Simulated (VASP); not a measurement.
# glycol on the (1 0 0) face of ZrC, part 11 of 12

Aim: how strongly glycol binds to the (1 0 0) face of ZrC, and how it shifts the vacuum level. The molecule starts over a bridge site, upright. The start is a cell from a database of measured crystal structures.

VASP 6.6.1, plane waves and PAW; the level of theory is named at each step.

So far. Step 13 (Other level, slab with the molecule, functional PBE …): Energy at zero smearing: -285.3001 eV, to be combined with the other two runs at this level. Step 14 (Other level, clean slab, functional PBE, disp D3(BJ)): Energy at zero smearing: -231.1197 eV, to be combined with the other two runs at this level.

## Step 15: Other level, free molecule, functional PBE, disp D3(BJ)

This step: PBE with D3(BJ); plane waves and PAW (C, O, H) (VASP 6.6.1).

System of this step: H3CO (glycol). The cell holds 10 atoms: 2 C, 2 O and 6 H. Cell: a = 14.000 Å, b = 14.500 Å, c = 16.000 Å, α = 90.0°, β = 90.0°, γ = 90.0°. Vacuum lies along a, b and c.

Contents of INCAR:

```
SYSTEM = H3CO
PREC = Normal
ENCUT = 400
EDIFF = 1E-05
NELM = 120
ISMEAR = 0
SIGMA = 0.01
LREAL = Auto
ALGO = Fast
GGA = PE
IVDW = 12
NBANDS = 23
LORBIT = 11
LWAVE = .FALSE.
LCHARG = .FALSE.
LASPH = .TRUE.
ISYM = 0
```

Contents of POSCAR:

```
H3CO
1.0
   14.0000000000      0.0000000000      0.0000000000
    0.0000000000     14.5000000000      0.0000000000
    0.0000000000      0.0000000000     16.0000000000
C O H
2 2 6
Direct
    0.4863826965      0.4818516323      0.5169118216
    0.4728788276      0.4945368232      0.4241252355
    0.5222693551      0.5676517535      0.5477324377
    0.5602366383      0.5163315173      0.3840280021
    0.5454106410      0.5591991759      0.6045708477
    0.5383144803      0.4255107116      0.5282173401
    0.4174680742      0.4636790340      0.5469589882
    0.4460541040      0.4300877190      0.3959741597
    0.4186261870      0.5491768246      0.4131555622
    0.5885557759      0.5664329684      0.4167068853
```

Contents of KPOINTS:

```
Automatic mesh
0
Gamma
1 1 1
0 0 0
```

PAW data sets: C, O and H (PBE family, release 64).

Started as:

```
> export OMP_NUM_THREADS=5
> mpirun -np 1 vasp_gam
```

Log:

```text
[... set-up lines as in an earlier step ...]
 entering main loop
       N       E                     dE             d eps       ncg     rms          rms(c)
[... 1 cycle as in an earlier step ...]
DAV:   2     0.469810445811E+02   -0.15964E+03   -0.15462E+03    84   0.111E+02
[... 17 cycles as in an earlier step ...]
   1 F= -.53485025E+02 E0= -.53485025E+02  d E =-.358182E-39
```

The job ended after 13 s (1 × NVIDIA H100 80GB HBM3, 81559 MiB with 1 MPI rank of AMD EPYC 7R13 (Zen 3), card shared with another run, shared host; peak memory 2 GiB).

From OUTCAR (step 15):

```text
 Edisp (eV)   -0.14836

  Total      -1.63254    -1.68183    -1.43667     0.40201     0.12117    -0.15082
  in kB      -0.80530    -0.82961    -0.70868     0.19830     0.05977    -0.07439
  external pressure =       -0.78 kB  Pullay stress =        0.00 kB

 POSITION                                       TOTAL-FORCE (eV/Angst)
 -----------------------------------------------------------------------------------
      6.80936      6.98685      8.27059        -0.095099     -0.344314      0.144567
      6.62030      7.17078      6.78600        -0.375934     -0.067907     -0.114479
      7.31177      8.23095      8.76372         0.124978      0.243398      0.242356
      7.84331      7.48681      6.14445         0.299445      0.160181     -0.110072
      7.63575      8.10839      9.67313        -0.022725      0.017028     -0.080284
      7.53640      6.16991      8.45148        -0.070794      0.062277     -0.000550
      5.84455      6.72335      8.75134         0.074735      0.016125     -0.043443
      6.24476      6.23627      6.33559         0.039112      0.070067      0.029644
      5.86077      7.96306      6.61049         0.062210     -0.063081      0.015699
      8.23978      8.21328      6.66731        -0.035929     -0.093773     -0.083438
 -----------------------------------------------------------------------------------
    total drift:                                0.005591     -0.002345      0.010436

  FREE ENERGIE OF THE ION-ELECTRON SYSTEM (eV)
  ---------------------------------------------------
  free  energy   TOTEN  =       -53.4850253258 eV

  energy  without entropy=      -53.4850253258  energy(sigma->0) =      -53.48502533

[... 2 parts as in an earlier step ...]

[... 1 further part left out ...]
[key lines of the parts left out:]
E-fermi :  -5.9796
```

Energy at zero smearing: -53.4850 eV, to be combined with the other two runs at this level.

## Step 16: Other level, slab with the molecule, functional RPBE, disp none

This step: RPBE; plane waves and PAW (Zr_sv, C, O, H) (VASP 6.6.1).

System of this step: Zr6H3C7O. The cell holds 34 atoms: 12 Zr, 14 C, 2 O and 6 H. Its edges and angles: a = 6.647 Å, b = 6.647 Å, c = 26.365 Å, α = 90.0°, β = 90.0°, γ = 90.0°. It derives from ZrC. Vacuum lies along c.

Contents of INCAR:

```
SYSTEM = Zr6H3C7O
PREC = Normal
ENCUT = 400
EDIFF = 1E-05
NELM = 120
ISMEAR = 1
SIGMA = 0.05
LREAL = Auto
ALGO = Fast
GGA = RP
NBANDS = 132
LASPH = .TRUE.
LORBIT = 11
LWAVE = .FALSE.
LCHARG = .FALSE.
IDIPOL = 3
LDIPOL = .TRUE.
DIPOL = 0.5 0.5 0.444
ISYM = 0
```

Contents of POSCAR:

```
Zr6H3C7O
1.0
    6.6473977128      0.0000000000      0.0000000000
    0.0000000000      6.6473977128      0.0000000000
    0.0000000000      0.0000000000     26.3646200000
Zr C O H
12 14 2 6
Direct
    0.5000000000      0.5000000000      0.2905408800
    0.5000000000      0.0000000000      0.2905408800
    0.0000000000      0.5000000000      0.2905408800
    0.0000000000      0.0000000000      0.2905408800
    0.7492648193      0.7506129138      0.3759246215
    0.7490856907      0.2488756626      0.3759870426
    0.2506934160      0.7507298665      0.3759414400
    0.2506328942      0.2486552488      0.3759988631
    0.9988883848      0.9995299510      0.4600790822
    0.0001634799      0.4996817146      0.4600221734
    0.5001169974      0.9990497681      0.4634702197
    0.4997177910      0.4995448499      0.4602448677
    0.2500000000      0.2500000000      0.2905408800
    0.2500000000      0.7500000000      0.2905408800
    0.7500000000      0.2500000000      0.2905408800
    0.7500000000      0.7500000000      0.2905408800
    0.5000670841      0.4994613115      0.3758091665
    0.4997338039      0.9998241354      0.3754040596
    0.9996094739      0.4993977054      0.3754182654
    0.9995950149      0.0000415802      0.3758314346
    0.7513334110      0.7491148231      0.4623005937
    0.7496558888      0.2494258426      0.4633266434
    0.2490429765      0.7472794922      0.4622214434
    0.2489184750      0.2511869787      0.4624991315
    0.2781080453      0.8616817043      0.6294726190
    0.2620048807      0.9282087588      0.5753946134
    0.3346565497      0.0325040124      0.6593572563
    0.4537943117      0.9831757928      0.5544503761
    0.3473881731      0.9901262298      0.6945682396
    0.3915525684      0.7398066228      0.6326723345
    0.1299176261      0.8012943940      0.6414140745
    0.2071121740      0.8048147515      0.5507477847
    0.1562510965      0.0567135223      0.5722527679
    0.5021502300      0.1041453529      0.5716314984
```

Contents of KPOINTS:

```
Automatic mesh
0
Gamma
3 3 1
0 0 0
```

The projector-augmented-wave data sets are Zr_sv, C, O and H (PBE family, release 64).

Started as:

```
> export OMP_NUM_THREADS=5
> mpirun -np 1 vasp_std
```

Log:

```text
[... set-up lines as in an earlier step ...]
 entering main loop
       N       E                     dE             d eps       ncg     rms          rms(c)
DAV:   1     0.192122453415E+04    0.19212E+04   -0.96192E+04  1584   0.118E+03
DAV:   2    -0.779412531649E+02   -0.19992E+04   -0.19465E+04  1628   0.371E+02
DAV:   3    -0.294411023849E+03   -0.21647E+03   -0.21367E+03  1760   0.104E+02
DAV:   4    -0.318962240438E+03   -0.24551E+02   -0.24503E+02  2472   0.315E+01
[...]
RMM:  19    -0.267126056786E+03   -0.81743E-03   -0.16028E-03  2325   0.801E-02    0.130E-02
RMM:  20    -0.267126468583E+03   -0.41180E-03   -0.97162E-04  2223   0.577E-02    0.121E-02
RMM:  21    -0.267126762763E+03   -0.29418E-03   -0.53501E-04  2096   0.436E-02    0.741E-03
WARNING in EDDRMM: call to ZHEGV failed, returncode =   6  3     28
RMM:  22    -0.267126926484E+03   -0.16372E-03   -0.31850E-04  2014   0.336E-02    0.424E-03
RMM:  23    -0.267127010982E+03   -0.84498E-04   -0.21118E-04  1675   0.259E-02    0.348E-03
RMM:  24    -0.267127048844E+03   -0.37862E-04   -0.12709E-04  1623   0.209E-02    0.275E-03
RMM:  25    -0.267127095500E+03   -0.46656E-04   -0.85225E-05  1466   0.169E-02    0.243E-03
RMM:  26    -0.267127121744E+03   -0.26245E-04   -0.51859E-05  1389   0.142E-02    0.123E-03
RMM:  27    -0.267127139428E+03   -0.17684E-04   -0.37408E-05  1324   0.119E-02    0.137E-03
WARNING in EDDRMM: call to ZHEGV failed, returncode =   8  4     15
RMM:  28    -0.267127146135E+03   -0.67076E-05   -0.22349E-05  1187   0.101E-02
   1 F= -.26712715E+03 E0= -.26712656E+03  d E =-.177154E-02
```

Wall time 73 s (1 × NVIDIA H100 80GB HBM3, 81559 MiB with 1 MPI rank); peak memory 2 GiB.

From OUTCAR (step 16):

```text
  Total       -3.3964950     -3.2407445     12.3746673      0.3242671      0.6684115      0.3092598
  in kB       -4.6710737     -4.4568758     17.0184213      0.4459526      0.9192416      0.4253136
  external PRESSURE =       2.6301573 kB  Pullay stress =       0.0000000 kB

 POSITION                                       TOTAL-FORCE (eV/Angst)
 -----------------------------------------------------------------------------------
      3.32370      3.32370      7.66000        -0.008315     -0.018061     -0.172829
      3.32370      0.00000      7.66000        -0.014561     -0.005467      0.023191
      0.00000      3.32370      7.66000         0.001498     -0.018867      0.049572
      0.00000      0.00000      7.66000        -0.010447     -0.001213     -0.208019
      4.98066      4.98962      9.91111        -0.047977     -0.011895      0.018557
      4.97947      1.65438      9.91276        -0.044687      0.011408      0.010920
      1.66646      4.99040      9.91155         0.044247     -0.016227     -0.021152
      1.66606      1.65291      9.91307         0.041217      0.019048      0.025745
      6.64001      6.64427     12.12981        -0.019486      0.017712      0.323925
      0.00109      3.32158     12.12831        -0.013415     -0.030329      0.383356
      3.32448      6.64108     12.21922         0.038542      0.033112      0.035115
      3.32182      3.32067     12.13418        -0.000351     -0.013045      0.333361
      1.66185      1.66185      7.66000        -0.015271      0.010823     -0.647900
      1.66185      4.98555      7.66000        -0.020886     -0.018428     -0.635155
[...]
-----------------------------------------------------------------------------------
    total drift:                                0.008022      0.008093      0.027313

  FREE ENERGIE OF THE ION-ELECTRON SYSTEM (eV)
  ---------------------------------------------------
  free  energy   TOTEN  =      -267.1271461354 eV

  energy  without entropy=     -267.1253745986  energy(sigma->0) =     -267.12655562

[... 2 parts as in an earlier step ...]

[... 1 further part left out ...]
[key lines of the parts left out:]
E-fermi :   1.0143
```

Energy at zero smearing: -267.1266 eV, to be combined with the other two runs at this level.

## Step 17: Other level, clean slab, functional RPBE, disp none

This step: RPBE; plane waves and PAW (Zr_sv, C) (VASP 6.6.1).

System of this step: ZrC. The cell holds 24 atoms: 12 Zr and 12 C. Cell: a = 6.647 Å, b = 6.647 Å, c = 26.365 Å, α = 90.0°, β = 90.0°, γ = 90.0°. It derives from ZrC. Vacuum lies along c.

Contents of INCAR:

```
SYSTEM = ZrC
PREC = Normal
ENCUT = 400
EDIFF = 1E-05
NELM = 120
ISMEAR = 1
SIGMA = 0.05
LREAL = Auto
ALGO = Fast
GGA = RP
NBANDS = 120
LASPH = .TRUE.
LORBIT = 11
LWAVE = .FALSE.
LCHARG = .FALSE.
IDIPOL = 3
LDIPOL = .TRUE.
DIPOL = 0.5 0.5 0.376
```

Contents of POSCAR:

```
ZrC
1.0
    6.6473977128      0.0000000000      0.0000000000
    0.0000000000      6.6473977128      0.0000000000
    0.0000000000      0.0000000000     26.3646200000
Zr C
12 12
Direct
    0.5000000000      0.5000000000      0.2905408800
    0.5000000000      0.0000000000      0.2905408800
    0.0000000000      0.5000000000      0.2905408800
    0.0000000000      0.0000000000      0.2905408800
    0.7500000000      0.7500000000      0.3762181545
    0.7500000000      0.2500000000      0.3762181545
    0.2500000000      0.7500000000      0.3762181545
    0.2500000000      0.2500000000      0.3762181545
    0.0000000000      0.0000000000      0.4611178666
    0.0000000000      0.5000000000      0.4611178666
    0.5000000000      0.0000000000      0.4611178666
    0.5000000000      0.5000000000      0.4611178666
    0.2500000000      0.2500000000      0.2905408800
    0.2500000000      0.7500000000      0.2905408800
    0.7500000000      0.2500000000      0.2905408800
    0.7500000000      0.7500000000      0.2905408800
    0.5000000000      0.5000000000      0.3759915841
    0.5000000000      0.0000000000      0.3759915841
    0.0000000000      0.5000000000      0.3759915841
    0.0000000000      0.0000000000      0.3759915841
    0.7500000000      0.7500000000      0.4628627605
    0.7500000000      0.2500000000      0.4628627605
    0.2500000000      0.7500000000      0.4628627605
    0.2500000000      0.2500000000      0.4628627605
```

KPOINTS is that of step 16.

Potentials, in the order of the species: Zr_sv and C (PBE family, release 64).

Log:

```text
[... set-up lines as in an earlier step ...]
 entering main loop
       N       E                     dE             d eps       ncg     rms          rms(c)
DAV:   1     0.163396347600E+04    0.16340E+04   -0.85318E+04   904   0.112E+03
DAV:   2    -0.547330700698E+02   -0.16887E+04   -0.16358E+04   904   0.357E+02
DAV:   3    -0.239710398189E+03   -0.18498E+03   -0.18198E+03   984   0.958E+01
DAV:   4    -0.262514055762E+03   -0.22804E+02   -0.22749E+02  1320   0.314E+01
[...]
RMM:  17    -0.214635649375E+03   -0.15448E-02   -0.58578E-03  1278   0.155E-01    0.326E-02
RMM:  18    -0.214638088861E+03   -0.24395E-02   -0.31973E-03  1201   0.111E-01    0.156E-02
RMM:  19    -0.214639597090E+03   -0.15082E-02   -0.17483E-03  1179   0.795E-02    0.113E-02
WARNING in EDDRMM: call to ZHEGV failed, returncode =   6  3     51
RMM:  20    -0.214640277964E+03   -0.68087E-03   -0.97079E-04  1108   0.595E-02    0.877E-03
RMM:  21    -0.214640670846E+03   -0.39288E-03   -0.58366E-04  1040   0.445E-02    0.639E-03
RMM:  22    -0.214640989468E+03   -0.31862E-03   -0.39108E-04  1018   0.359E-02    0.348E-03
RMM:  23    -0.214641039082E+03   -0.49614E-04   -0.21861E-04   913   0.275E-02    0.344E-03
RMM:  24    -0.214641058017E+03   -0.18935E-04   -0.13793E-04   822   0.224E-02    0.486E-03
RMM:  25    -0.214641063065E+03   -0.50484E-05   -0.99034E-05   775   0.187E-02
   1 F= -.21464106E+03 E0= -.21464020E+03  d E =-.258658E-02
```

Elapsed: 46 s, on 1 × NVIDIA H100 80GB HBM3, 81559 MiB with 1 MPI rank; peak memory 1.9 GiB.

From OUTCAR (step 17):

```text
  Total       -3.0187833     -3.0187833      8.7478742      0.0000000      0.0000000     -0.0000000
  in kB       -4.1516208     -4.1516208     12.0306271      0.0000000      0.0000000     -0.0000000
  external PRESSURE =       1.2424618 kB  Pullay stress =       0.0000000 kB

 POSITION                                       TOTAL-FORCE (eV/Angst)
 -----------------------------------------------------------------------------------
      3.32370      3.32370      7.66000        -0.000000     -0.000000      0.025333
      3.32370      0.00000      7.66000        -0.000000      0.000000      0.025333
      0.00000      3.32370      7.66000        -0.000000      0.000000      0.025333
      0.00000      0.00000      7.66000        -0.000000     -0.000000      0.025333
      4.98555      4.98555      9.91885         0.000000      0.000000     -0.021851
      4.98555      1.66185      9.91885         0.000000     -0.000000     -0.021851
      1.66185      4.98555      9.91885        -0.000000     -0.000000     -0.021851
      1.66185      1.66185      9.91885         0.000000      0.000000     -0.021851
      0.00000      0.00000     12.15720         0.000000      0.000000      0.349392
      0.00000      3.32370     12.15720         0.000000     -0.000000      0.349392
      3.32370      0.00000     12.15720         0.000000     -0.000000      0.349392
      3.32370      3.32370     12.15720         0.000000     -0.000000      0.349392
      1.66185      1.66185      7.66000         0.000000      0.000000     -0.601838
      1.66185      4.98555      7.66000         0.000000      0.000000     -0.601838
[...]
-----------------------------------------------------------------------------------
    total drift:                                0.000000      0.000000      0.043297

  FREE ENERGIE OF THE ION-ELECTRON SYSTEM (eV)
  ---------------------------------------------------
  free  energy   TOTEN  =      -214.6410630651 eV

  energy  without entropy=     -214.6384764832  energy(sigma->0) =     -214.64020087

[... 2 parts as in an earlier step ...]

[... 1 further part left out ...]
[key lines of the parts left out:]
E-fermi :   0.1068
```

Energy at zero smearing: -214.6402 eV, to be combined with the other two runs at this level.

## Step 18: Other level, free molecule, functional RPBE, disp none

This step: RPBE; plane waves and PAW (C, O, H) (VASP 6.6.1).

System of this step: H3CO (glycol). The cell holds 10 atoms: 2 C, 2 O and 6 H. Cell: a = 14.000 Å, b = 14.500 Å, c = 16.000 Å, α = 90.0°, β = 90.0°, γ = 90.0°. Vacuum lies along a, b and c.

Contents of INCAR:

```
SYSTEM = H3CO
PREC = Normal
ENCUT = 400
EDIFF = 1E-05
NELM = 120
ISMEAR = 0
SIGMA = 0.01
LREAL = Auto
ALGO = Fast
GGA = RP
NBANDS = 23
LORBIT = 11
LWAVE = .FALSE.
LCHARG = .FALSE.
LASPH = .TRUE.
ISYM = 0
```

Contents of POSCAR:

```
H3CO
1.0
   14.0000000000      0.0000000000      0.0000000000
    0.0000000000     14.5000000000      0.0000000000
    0.0000000000      0.0000000000     16.0000000000
C O H
2 2 6
Direct
    0.4863826965      0.4818516323      0.5169118216
    0.4728788276      0.4945368232      0.4241252355
    0.5222693551      0.5676517535      0.5477324377
    0.5602366383      0.5163315173      0.3840280021
    0.5454106410      0.5591991759      0.6045708477
    0.5383144803      0.4255107116      0.5282173401
    0.4174680742      0.4636790340      0.5469589882
    0.4460541040      0.4300877190      0.3959741597
    0.4186261870      0.5491768246      0.4131555622
    0.5885557759      0.5664329684      0.4167068853
```

Contents of KPOINTS:

```
Automatic mesh
0
Gamma
1 1 1
0 0 0
```

PAW data sets: C, O and H (PBE family, release 64).

Started as:

```
> export OMP_NUM_THREADS=5
> mpirun -np 1 vasp_gam
```

Log:

```text
[... set-up lines as in an earlier step ...]
 entering main loop
       N       E                     dE             d eps       ncg     rms          rms(c)
DAV:   1     0.206567063737E+03    0.20657E+03   -0.61219E+03    62   0.508E+02
DAV:   2     0.482007516378E+02   -0.15837E+03   -0.15423E+03    84   0.111E+02
DAV:   3    -0.444489866345E+02   -0.92650E+02   -0.91821E+02    68   0.797E+01
DAV:   4    -0.571543970926E+02   -0.12705E+02   -0.12692E+02    60   0.398E+01
[...]
RMM:  22    -0.524712606939E+02   -0.32434E-04   -0.54837E-06    53   0.999E-03    0.410E-03
RMM:  23    -0.524712709394E+02   -0.10246E-04   -0.15752E-06    51   0.577E-03    0.183E-03
RMM:  24    -0.524712771448E+02   -0.62054E-05   -0.32968E-06    52   0.845E-03
   1 F= -.52471277E+02 E0= -.52471277E+02  d E =-.195799E-54
```

The job ended after 16 s (1 × NVIDIA H100 80GB HBM3, 81559 MiB with 1 MPI rank; peak memory 2.1 GiB).

Parts of OUTCAR (step 18):

```text
  Total       -1.1435060     -1.2395985     -0.5570051      0.5728243      0.1507764     -0.2584516
  in kB       -0.5640700     -0.6114706     -0.2747601      0.2825635      0.0743752     -0.1274893
  external PRESSURE =      -0.4834336 kB  Pullay stress =       0.0000000 kB

 POSITION                                       TOTAL-FORCE (eV/Angst)
 -----------------------------------------------------------------------------------
      6.80936      6.98685      8.27059        -0.148679     -0.548694      0.286912
      6.62030      7.17078      6.78600        -0.586417     -0.095871     -0.222553
      7.31177      8.23095      8.76372         0.209302      0.489752      0.403070
      7.84331      7.48681      6.14445         0.551885      0.230628     -0.292843
      7.63575      8.10839      9.67313        -0.022924      0.012200     -0.058833
      7.53640      6.16991      8.45148        -0.057690      0.022743      0.024211
      5.84455      6.72335      8.75134         0.038878     -0.004953     -0.012714
      6.24476      6.23627      6.33559         0.020410      0.037977      0.004468
      5.86077      7.96306      6.61049         0.022502     -0.043649     -0.005943
      8.23978      8.21328      6.66731        -0.027268     -0.100133     -0.125774
 -----------------------------------------------------------------------------------
    total drift:                                0.008372     -0.000327      0.006976

  FREE ENERGIE OF THE ION-ELECTRON SYSTEM (eV)
  ---------------------------------------------------
  free  energy   TOTEN  =       -52.4712771448 eV

  energy  without entropy=      -52.4712771448  energy(sigma->0) =      -52.47127714

[... 2 parts as in an earlier step ...]

[... 1 further part left out ...]
[key lines of the parts left out:]
E-fermi :  -5.9200
```

Energy at zero smearing: -52.4713 eV, to be combined with the other two runs at this level.

(Continued in part 12 of 12.)

[Lines on the potential files, build, host, timing and source positions are cut from VASP's logs without a mark.]

[Logs are printed without paths, hosts, clocks, repeated set-up lines and the standing remarks that a program may print on its own settings, such as how far it seeks lower states.]

[Hosts, paths, dates, database ids (printed as entryN), source tags and the programs' standing remarks are cut or masked in the printed files.]

[Runs that stopped without an error message from VASP are left out.]

[In band tables of VASP the shares of atoms and orbitals are scaled to a sum of 1 inside the atoms' spheres.]
